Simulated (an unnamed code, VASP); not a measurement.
## C (amorphous carbon at 2.81 g/cm^3): VASP beside the unnamed code

One calculation is typed for both programs; each brings its own data sets. How far apart do they land? Of the first pair: The cell is taken from a series of runs on this material, whose earlier steps may have relaxed, scaled, displaced or heated it; both programs get it as it stands.

Main program and level: unnamed code; plane waves, with VASP 6.6.1 beside it; PBE.

### Step 1. The starting structure

The cell holds 96 atoms: 96 C. Cell: a = 8.802 Å, b = 8.802 Å, c = 8.802 Å, α = 90.0°, β = 90.0°, γ = 90.0°. As first built, before any earlier steps moved the atoms or strained the cell (in the runner's words): 96 atoms (96 C) placed at random at 2.81 g/cm^3, melted at 6000 K for 10 ps at fixed volume with the LCBOP (Los and Fasolino, Phys. Rev. B 68, 024107 (2003)). Quenched from 6000 K to 300 K at 200 K/ps and fixed volume, held 5 ps, then minimised at fixed cell.

### Step 2. The unnamed code: single point, PBE, pair 1

The unnamed code runs on its default PAW (the set named soft_2) files.

A single point takes one fixed geometry, so differences don't come from the geometry; what else differs is listed under the comparison.

input.yaml reads:

```yaml
crystal:
  lattice:
    - [8.8017, 0.0, 0.0]
    - [0.0, 8.8017, 0.0]
    - [0.0, 0.0, 8.8017]
  atoms:
    - { symbol: C, position: [0.01405, 0.42379, 0.9781] }
    - { symbol: C, position: [0.28494, 0.39126, 0.44504] }
    - { symbol: C, position: [0.66538, 0.77192, 0.58062] }
    - { symbol: C, position: [0.34159, 0.65511, 0.25439] }
    - { symbol: C, position: [0.2451, 0.97178, 0.23947] }
    - { symbol: C, position: [0.07398, 0.27889, 0.55609] }
    - { symbol: C, position: [0.83148, 0.76933, 0.79011] }
    - { symbol: C, position: [0.84145, 0.72552, 0.26095] }
    - { symbol: C, position: [0.99503, 0.62396, 0.51319] }
    - { symbol: C, position: [0.17613, 0.94815, 0.85395] }
    - { symbol: C, position: [0.88636, 0.07589, 0.45236] }
    - { symbol: C, position: [0.45223, 0.11992, 0.11511] }
    - { symbol: C, position: [0.04766, 0.7646, 0.08299] }
    - { symbol: C, position: [0.99928, 0.17081, 0.86418] }
    - { symbol: C, position: [0.43746, 0.02238, 0.48462] }
    - { symbol: C, position: [0.08205, 0.57483, 0.26335] }
    - { symbol: C, position: [0.73794, 0.26939, 0.80599] }
    - { symbol: C, position: [0.7689, 0.42467, 0.14461] }
    - { symbol: C, position: [0.31017, 0.29272, 0.7735] }
    - { symbol: C, position: [0.12906, 0.39469, 0.46307] }
    - { symbol: C, position: [0.54018, 0.64334, 0.06785] }
    - { symbol: C, position: [0.98413, 0.68066, 0.2017] }
    - { symbol: C, position: [0.03294, 0.02159, 0.49514] }
    - { symbol: C, position: [0.86244, 0.57673, 0.58515] }
    - { symbol: C, position: [0.76476, 0.6896, 0.91216] }
    - { symbol: C, position: [0.75599, 0.9878, 0.45529] }
    - { symbol: C, position: [0.17226, 0.54044, 0.75304] }
    - { symbol: C, position: [0.78327, 0.0521, 0.03386] }
    - { symbol: C, position: [0.39825, 0.73423, 0.50742] }
    - { symbol: C, position: [0.05324, 0.26366, 0.9866] }
[... 60 atom lines left out ...]
    - { symbol: C, position: [0.36508, 0.44274, 0.56806] }
    - { symbol: C, position: [0.54893, 0.23591, 0.17904] }
    - { symbol: C, position: [0.67645, 0.93122, 0.5791] }
    - { symbol: C, position: [0.77575, 0.86683, 0.22364] }
    - { symbol: C, position: [0.86276, 0.46456, 0.02149] }
    - { symbol: C, position: [0.20819, 0.86847, 0.35828] }
kpoints:
  mp_grid: { grid: [1, 1, 1] }
hamiltonian:
  xc: pbe
scf:
  occupations: { method: fermi_dirac, width: 0.025 }
output:
  forces: true
```

Started as:

```bash
$ dft run input.yaml --threads 4 --pin off --max-ram 8192MiB --backend cpu --events-out ev --progress --plain --runs-dir out
```

Numbers of over 12 decimals in the logs are rounded to 6 here.

Output:

```text
Engine: dft, aarch64-unknown-linux-gnu
Pseudopotentials: kind: paw
Pseudopotential: C, paw, valence charge 4, recommended cutoff 420 eV (normal), C.paw
Functional definition: PBE
  parameter kappa = 0.804
  parameter beta = 0.066725
  exchange = pbe_x(kappa = kappa, mu = beta*pi^2/3)
  correlation = pbe_c(beta = beta)
Crystal: 96 atoms, lattice volume = 681.867 Å³
Basis set: ecut = 420 eV, 13301 PW (Γ), exchange–correlation on 120×120×120 points (8 copies of the dense FFT grid, shifted against one another)
Bands: 288, of which v1, the nominal top of the filled ones, is band 192 counted from 1 (191 counted from 0)
Symmetry: 1 space group operations
Space group: P1 (ITA 1), of the structure as read, at distance tolerance 8.8e-5 Å
k-points: 1
Non-local potential: C, projectors of the file, l = 0: 2, l = 1: 2, l = 2: 1
PAW form: soft (Blöchl's): semilocal exchange-correlation on the pseudo side does not see the compensation charge
PAW one-centre angular grid: C, 110 points (default); XC on 64 Gauss nodes
Initial density: superposition of atomic densities (neutral atoms: chi_scale 0, normalization atom), corrected by the library's trained network
Initial wavefunctions: pseudopotential atomic-orbital guess
Functional: x = pbe(κ = 0.804, μ = 0.219515), c = pbe(β = 0.066725)
SCF iter   1: F=—  HF=-24003.896968 eV  |F-HF|=—  |Δ(HF+E_count)|=         —  Δρ=1.73e-2  dr2=3.49e0  ethr=1.77e-3  ⟨swp⟩=6.0  Hψ=1278  notcnv=0  defer=49
preconditioner: auto → Resta (q_TF=auto, 2.479 Å⁻¹)  ε∞=4.4  [insulator: Δε(μ)=0.186 eV  Ē_g=15.220 eV  σ=0.025 eV  W_gap=0.95  n_scr=178 (ndim 8)  ℏωp=27.9 eV  f_vac=0.003  D(μ)=4.47/eV (n_scr^D=18)  ε∞_Penn≈4.4]
SCF iter   2: F=—  HF=-24003.490700 eV  |F-HF|=—  |Δ(HF+E_count)|=   4.06e-1  Δρ=8.09e-3  dr2=7.32e-1  ethr=9.09e-4  ⟨swp⟩=1.0  Hψ=332  notcnv=0  defer=59
SCF iter   3: F=—  HF=-24003.383641 eV  |F-HF|=—  |Δ(HF+E_count)|=   1.07e-1  Δρ=1.56e-3  dr2=1.32e-2  ethr=1.91e-4  ⟨swp⟩=3.0  Hψ=361  notcnv=0  defer=84
SCF iter   4: F=—  HF=-24003.383165 eV  |F-HF|=—  |Δ(HF+E_count)|=   4.76e-4  Δρ=4.58e-4  dr2=1.95e-3  ethr=3.43e-6  ⟨swp⟩=2.0  Hψ=307  notcnv=0  defer=18
automatic band count: iteration 4 solves 222 bands in place of 288: the levels show a gap, and the empty bands left out lie too high to hold charge; the band table lists the bands solved (type scf.n_extra_bands for more)
SCF iter   5: F=—  HF=-24003.383352 eV  |F-HF|=—  |Δ(HF+E_count)|=   1.87e-4  Δρ=1.32e-4  dr2=1.19e-4  ethr=5.08e-7  ⟨swp⟩=2.0  Hψ=310  notcnv=0  defer=18
SCF iter   6: F=—  HF=-24003.383335 eV  |F-HF|=—  |Δ(HF+E_count)|=   1.69e-5  Δρ=3.90e-5  dr2=1.51e-5  ethr=3.10e-8  ⟨swp⟩=2.0  Hψ=345  notcnv=0  defer=18
SCF iter   7: F=—  HF=-24003.383127 eV  |F-HF|=—  |Δ(HF+E_count)|=   2.08e-4  Δρ=1.05e-5  dr2=9.10e-7  ethr=3.94e-9  ⟨swp⟩=3.0  Hψ=445  notcnv=0  defer=18
SCF iter   8: F=-24003.383128 eV  HF=-24003.383128 eV  |F-HF|=4.51e-10  |Δ(HF+E_count)|=   5.49e-7  Δρ=2.77e-6  dr2=7.27e-8  ethr=2.60e-11  ⟨swp⟩=4.0  Hψ=752  notcnv=0
SCF 1 converged in 8 iterations: F = -24003.383128 eV  dr2 = 7.27e-8
  greatest PAW one-centre occupation: 0.704 electrons in one spin orbital (limit 2), on the C atom at site 1 (counted from 0), in its partial waves of l = 0
SCF converged after 8 iterations
Free energy (F): -24003.383128 eV
Harris-Foulkes:  -24003.383128 eV  (|F-HF|=4.51e-10)
Internal energy: -24003.351905 eV  (E = F + TS)
E sigma→0 (E₀):  -24003.367516 eV
Entropy (-TS):   -0.031223 eV (-0.325 meV/atom)
Fermi energy:    9.769488 eV
--- Per-component energies (eV) ---
  E_band       = 247.312672
  E_kinetic    = 8861.727045
  E_local      = -10657.262591  (includes V_loc(G=0)·N_el)
  E_nonlocal   = 2654.819316
  E_hartree    = 2898.894927
  E_xc         = -4642.967698
  E_vxc        = -5754.759373  (∫ρ·V_xc dr)
  E_paw        = -9539.044155  (= ΣΔE_a)
  E_vpaw       = -655.000167  (= ΣTr[D̂ρ^β])
  E_aug_tail   = 0.000771  (compensation charges beyond the density's cutoff)
  E_ewald      = -13579.519519
  E_smearing   = -0.031223  (= −TS)
  E_closure    = 0.000000  (closes the sum)
  Σ components = -24003.383128   (vs F -24003.383128, Δ=0.00e0)
--- Forces (eV/Å), atoms counted from 1 ---
  atom   1  C      0.12225883     0.49104240     0.42956450
  atom   2  C      2.29869122    -0.89105568    -0.63126455
  atom   3  C      1.17826502    -2.24830979     1.88537658
  atom   4  C     -0.82212244    -0.73446808    -1.22213688
  atom   5  C      1.75693015     0.21743587    -0.95320845
  atom   6  C     -0.01470069     0.51353031    -0.06540937
  atom   7  C      3.45157503     4.55395775     0.20036826
  atom   8  C     -0.66093472    -0.40535421     1.46011928
  atom   9  C     -3.46201668    -1.01377635     2.24264331
  atom  10  C      1.35182590     0.37883891     0.53798531
  atom  11  C      2.17768923    -0.72882328     0.54523901
  atom  12  C     -0.48660143    -0.32139888    -0.47146408
  atom  13  C     -0.14886386    -0.84483130    -0.32713220
  atom  14  C      1.29449611     0.73752623     2.70621892
  atom  15  C      0.62355678    -0.48267442    -0.17317698
  atom  16  C     -1.29210413     1.08548373     0.65722163
  atom  17  C      0.28795398     0.01278006     0.81329374
  atom  18  C     -0.06176239    -0.52373858     1.58631543
  atom  19  C      0.31442908    -0.01625162     0.22666023
  atom  20  C     -1.19286319    -1.11653461     0.08815593
  atom  21  C     -1.43065814    -2.17924064    -1.00217870
  atom  22  C     -0.01592682    -0.07502515     0.13830535
  atom  23  C     -0.84827957     2.52945575     0.42530350
  atom  24  C      1.87961787    -0.47050938    -0.67578750
[...]
atom  89  C     -0.27823785     0.22163594    -1.14385609
  atom  90  C      0.09036860    -1.07728264    -0.96998218
  atom  91  C      1.03846171    -0.79205544    -1.79848099
  atom  92  C     -0.12115610     0.26494134     0.05162108
  atom  93  C     -0.34064775    -0.40500746     1.50340109
  atom  94  C      0.85699826     0.49785843    -1.56930252
  atom  95  C      1.98315041    -0.21980561     0.96921572
  atom  96  C     -2.14842361    -0.27525679     1.78166360
  max |Σ_I F_I| component: 1.15e-4 eV/Å
```

Elapsed: 4.1 s, on 4 threads of Arm Neoverse V2, shared host; peak memory 0.81 GiB.

### Step 3. VASP: single point, PBE, pair 1

The same cell, functional, mesh and smearing now go to VASP, with its own data sets.

Lines of VASP's logs that name or quote its potential files are left out.

INCAR reads:

```
SYSTEM = C
PREC = Accurate
ENCUT = 520
EDIFF = 1E-06
NELM = 120
ISMEAR = -1
SIGMA = 0.025
LREAL = Auto
ALGO = Normal
GGA = PE
NBANDS = 264
LORBIT = 11
LWAVE = .FALSE.
LCHARG = .FALSE.
ISIF = 2
LASPH = .TRUE.
GGA_COMPAT = .FALSE.
EFERMI = MIDGAP
NCORE = 2
```

POSCAR reads:

```
C
1.0
    8.8017000000      0.0000000000      0.0000000000
    0.0000000000      8.8017000000      0.0000000000
    0.0000000000      0.0000000000      8.8017000000
C
96
Direct
    0.0140500000      0.4237900000      0.9781000000
    0.2849400000      0.3912600000      0.4450400000
    0.6653800000      0.7719200000      0.5806200000
    0.3415900000      0.6551100000      0.2543900000
    0.2451000000      0.9717800000      0.2394700000
    0.0739800000      0.2788900000      0.5560900000
    0.8314800000      0.7693300000      0.7901100000
    0.8414500000      0.7255200000      0.2609500000
    0.9950300000      0.6239600000      0.5131900000
    0.1761300000      0.9481500000      0.8539500000
    0.8863600000      0.0758900000      0.4523600000
    0.4522300000      0.1199200000      0.1151100000
    0.0476600000      0.7646000000      0.0829900000
    0.9992800000      0.1708100000      0.8641800000
    0.4374600000      0.0223800000      0.4846200000
    0.0820500000      0.5748300000      0.2633500000
    0.7379400000      0.2693900000      0.8059900000
    0.7689000000      0.4246700000      0.1446100000
    0.3101700000      0.2927200000      0.7735000000
    0.1290600000      0.3946900000      0.4630700000
    0.5401800000      0.6433400000      0.0678500000
    0.9841300000      0.6806600000      0.2017000000
    0.0329400000      0.0215900000      0.4951400000
    0.8624400000      0.5767300000      0.5851500000
    0.7647600000      0.6896000000      0.9121600000
    0.7559900000      0.9878000000      0.4552900000
    0.1722600000      0.5404400000      0.7530400000
    0.7832700000      0.0521000000      0.0338600000
    0.3982500000      0.7342300000      0.5074200000
    0.0532400000      0.2636600000      0.9866000000
[... 60 atom lines left out ...]
    0.3650800000      0.4427400000      0.5680600000
    0.5489300000      0.2359100000      0.1790400000
    0.6764500000      0.9312200000      0.5791000000
    0.7757500000      0.8668300000      0.2236400000
    0.8627600000      0.4645600000      0.0214900000
    0.2081900000      0.8684700000      0.3582800000
```

KPOINTS reads:

```
Automatic mesh
0
Gamma
1 1 1
0 0 0
```

Potentials, in the order of the species: C (PBE family, release 64).

Started as:

```bash
$ mpirun -np 8 vasp_gam
```

Output:

```text
[banner, memory and clock lines left out]
running    8 mpi-ranks, on    1 nodes
[...]
LDA part: xc-table for (Slater+PW92), standard interpolation
 POSCAR, INCAR and KPOINTS ok, starting setup
[...]
entering main loop
       N       E                     dE             d eps       ncg     rms          rms(c)
DAV:   1     0.261245799262E+04    0.26125E+04   -0.23023E+05   528   0.148E+03
DAV:   2    -0.609352434824E+03   -0.32218E+04   -0.30108E+04   672   0.342E+02
DAV:   3    -0.846801095956E+03   -0.23745E+03   -0.22953E+03   632   0.909E+01
DAV:   4    -0.852444418974E+03   -0.56433E+01   -0.56042E+01   616   0.150E+01
[...]
DAV:  18    -0.798512860114E+03   -0.47560E-05   -0.11730E-05   592   0.872E-03    0.802E-03
DAV:  19    -0.798512862656E+03   -0.25419E-05   -0.42625E-06   512   0.495E-03    0.400E-03
DAV:  20    -0.798512863006E+03   -0.34972E-06   -0.10128E-06   360   0.261E-03
   1 F= -.79851286E+03 E0= -.79849729E+03  d E =-.311478E-01
```

From OUTCAR (step 3):

```text
  FREE ENERGIE OF THE ION-ELECTRON SYSTEM (eV)
  ---------------------------------------------------
  free  energy   TOTEN  =      -798.5128630060 eV

  energy  without entropy=     -798.4817151596  energy(sigma->0) =     -798.49728908
```

The run ends at a pressure of 26.47 GPa, with forces up to 5.7 eV/Å.

### Step 4. Differences

Known differences besides the potentials themselves: the cutoff is 420 eV in the unnamed code and 520 eV in VASP (PREC = Accurate, projectors in real space). Total energies have different zeros and are not compared.

The two programs side by side:

```
              quantity  unnamed  VASP  difference
gap on the k mesh (eV)   0.134  0.134       0.000
```

Forces on 10 of the 96 atoms, those with the largest forces and the largest differences (eV/Å; atoms numbered as in POSCAR):

```
atom         unnamed x, y, z            VASP x, y, z
  C7     3.452, 4.554, 0.200     3.465, 4.569, 0.199
  C9   -3.462, -1.014, 2.243   -3.455, -1.000, 2.240
 C39  -2.285, -0.646, -0.792  -2.307, -0.681, -0.795
 C59  -2.141, -1.082, -2.489  -2.139, -1.066, -2.475
 C68     2.321, 2.422, 1.330     2.333, 2.436, 1.320
 C73    3.620, 2.308, -0.668    3.613, 2.303, -0.655
 C80    -2.414, 2.644, 1.256    -2.427, 2.647, 1.256
 C81  -0.037, -0.385, -0.736  -0.072, -0.379, -0.754
 C86    -2.685, 1.263, 1.528    -2.709, 1.263, 1.503
 C87     0.519, 0.888, 0.113     0.554, 0.895, 0.106
```

The forces differ by 11 meV/Å r.m.s., which is 0.9 % of the r.m.s. force of 1.230 eV/Å (both taken over all components). A gap on the mesh is an upper bound, since the band edges may lie between its points.

### Step 5. The unnamed code: single point, PBE, pair 2

A single point takes one fixed geometry, so differences don't come from the geometry; what else differs is listed under the comparison.

The cell is taken from a series of runs on this material, whose earlier steps may have relaxed, scaled, displaced or heated it; both programs get it as it stands.

input.yaml reads:

```yaml
crystal:
  lattice:
    - [8.8017, 0.0, 0.0]
    - [0.0, 8.8017, 0.0]
    - [0.0, 0.0, 8.8017]
  atoms:
    - { symbol: C, position: [0.02303, 0.41451, 0.9758] }
    - { symbol: C, position: [0.26303, 0.39693, 0.43306] }
    - { symbol: C, position: [0.6692, 0.7598, 0.59643] }
    - { symbol: C, position: [0.33095, 0.64508, 0.27033] }
    - { symbol: C, position: [0.25657, 0.96619, 0.23084] }
    - { symbol: C, position: [0.06716, 0.28158, 0.56055] }
    - { symbol: C, position: [0.84608, 0.78267, 0.79255] }
    - { symbol: C, position: [0.84157, 0.74494, 0.27474] }
    - { symbol: C, position: [0.00278, 0.60356, 0.50797] }
    - { symbol: C, position: [0.18484, 0.94177, 0.84986] }
    - { symbol: C, position: [0.88522, 0.07878, 0.45333] }
    - { symbol: C, position: [0.45863, 0.11796, 0.11161] }
    - { symbol: C, position: [0.04015, 0.77413, 0.07417] }
    - { symbol: C, position: [0.00898, 0.16253, 0.87315] }
    - { symbol: C, position: [0.42801, 0.01844, 0.48709] }
    - { symbol: C, position: [0.06629, 0.57809, 0.24633] }
    - { symbol: C, position: [0.73918, 0.25953, 0.80367] }
    - { symbol: C, position: [0.80609, 0.40567, 0.17638] }
    - { symbol: C, position: [0.31335, 0.29689, 0.77032] }
    - { symbol: C, position: [0.09871, 0.38359, 0.44496] }
    - { symbol: C, position: [0.54246, 0.63422, 0.07627] }
    - { symbol: C, position: [0.98018, 0.69599, 0.1995] }
    - { symbol: C, position: [0.03381, 0.02885, 0.49161] }
    - { symbol: C, position: [0.88165, 0.57402, 0.59791] }
    - { symbol: C, position: [0.76751, 0.68564, 0.91126] }
    - { symbol: C, position: [0.75256, 0.99727, 0.4698] }
    - { symbol: C, position: [0.16851, 0.54061, 0.75264] }
    - { symbol: C, position: [0.78525, 0.05469, 0.02396] }
    - { symbol: C, position: [0.39921, 0.73746, 0.52237] }
    - { symbol: C, position: [0.07251, 0.25278, 0.98182] }
[... 60 atom lines left out ...]
    - { symbol: C, position: [0.34545, 0.43764, 0.55807] }
    - { symbol: C, position: [0.54286, 0.24739, 0.17592] }
    - { symbol: C, position: [0.66881, 0.92139, 0.58981] }
    - { symbol: C, position: [0.77458, 0.88939, 0.23612] }
    - { symbol: C, position: [0.87548, 0.45289, 0.02773] }
    - { symbol: C, position: [0.21107, 0.87286, 0.3565] }
kpoints:
  mp_grid: { grid: [1, 1, 1] }
hamiltonian:
  xc: pbe
scf:
  occupations: { method: fermi_dirac, width: 0.025 }
output:
  forces: true
  stress: true
  populations: true
  dos:
    method: { smearing: { sigma: 0.08 } }
    de: 0.05
    projected: { site_lists: { C: [C] } }
  eigenvalues: true
  write_density: true
  write_potential: true
  volumetric_format: npy
```

Started as:

```bash
$ dft run input.yaml --threads 4 --pin off --max-ram 8192MiB --backend cpu --events-out ev --progress --plain --runs-dir out
```

Output:

```text
[...]
Crystal: 96 atoms, lattice volume = 681.867 Å³
Basis set: ecut = 420 eV, 13301 PW (Γ), exchange–correlation on 120×120×120 points (8 copies of the dense FFT grid, shifted against one another)
Bands: 288, of which v1, the nominal top of the filled ones, is band 192 counted from 1 (191 counted from 0)
Symmetry: 1 space group operations
[...]
k-points: 1
[...]
--- Löwdin populations: 96 sites ---
  site symbol       q [e]
     0      C      3.9704
     1      C      3.9830
     2      C      3.9983
     3      C      3.9486
     4      C      3.9838
     5      C      3.9937
     6      C      3.9555
     7      C      3.9953
[...]
92      C      3.9218
    93      C      3.9776
    94      C      4.0022
    95      C      3.9506
  spilling = 0.007380 (of n_electrons = 384.000000)
[key lines of the parts left out:]
SCF converged after 8 iterations
Free energy (F): -24012.427451 eV
Fermi energy:    9.887332 eV
P = ⅓ Tr σ = 22.0237 GPa (220.237 kbar)
```

It took 6.9 s on 4 threads of Arm Neoverse V2, shared host; peak memory 0.83 GiB.

[end of part 1 of 2]

[Lines on the potential files, build, host, timing and source positions are cut from VASP's logs without a mark.]

[Logs are printed without paths, hosts, clocks, repeated set-up lines and the standing remarks that a program may print on its own settings, such as how far it seeks lower states.]

[Hosts, paths, dates, database ids (printed as entryN), source tags and the programs' standing remarks are cut or masked in the printed files.]

[VASP runs that did not converge can be left out without a line of their own.]
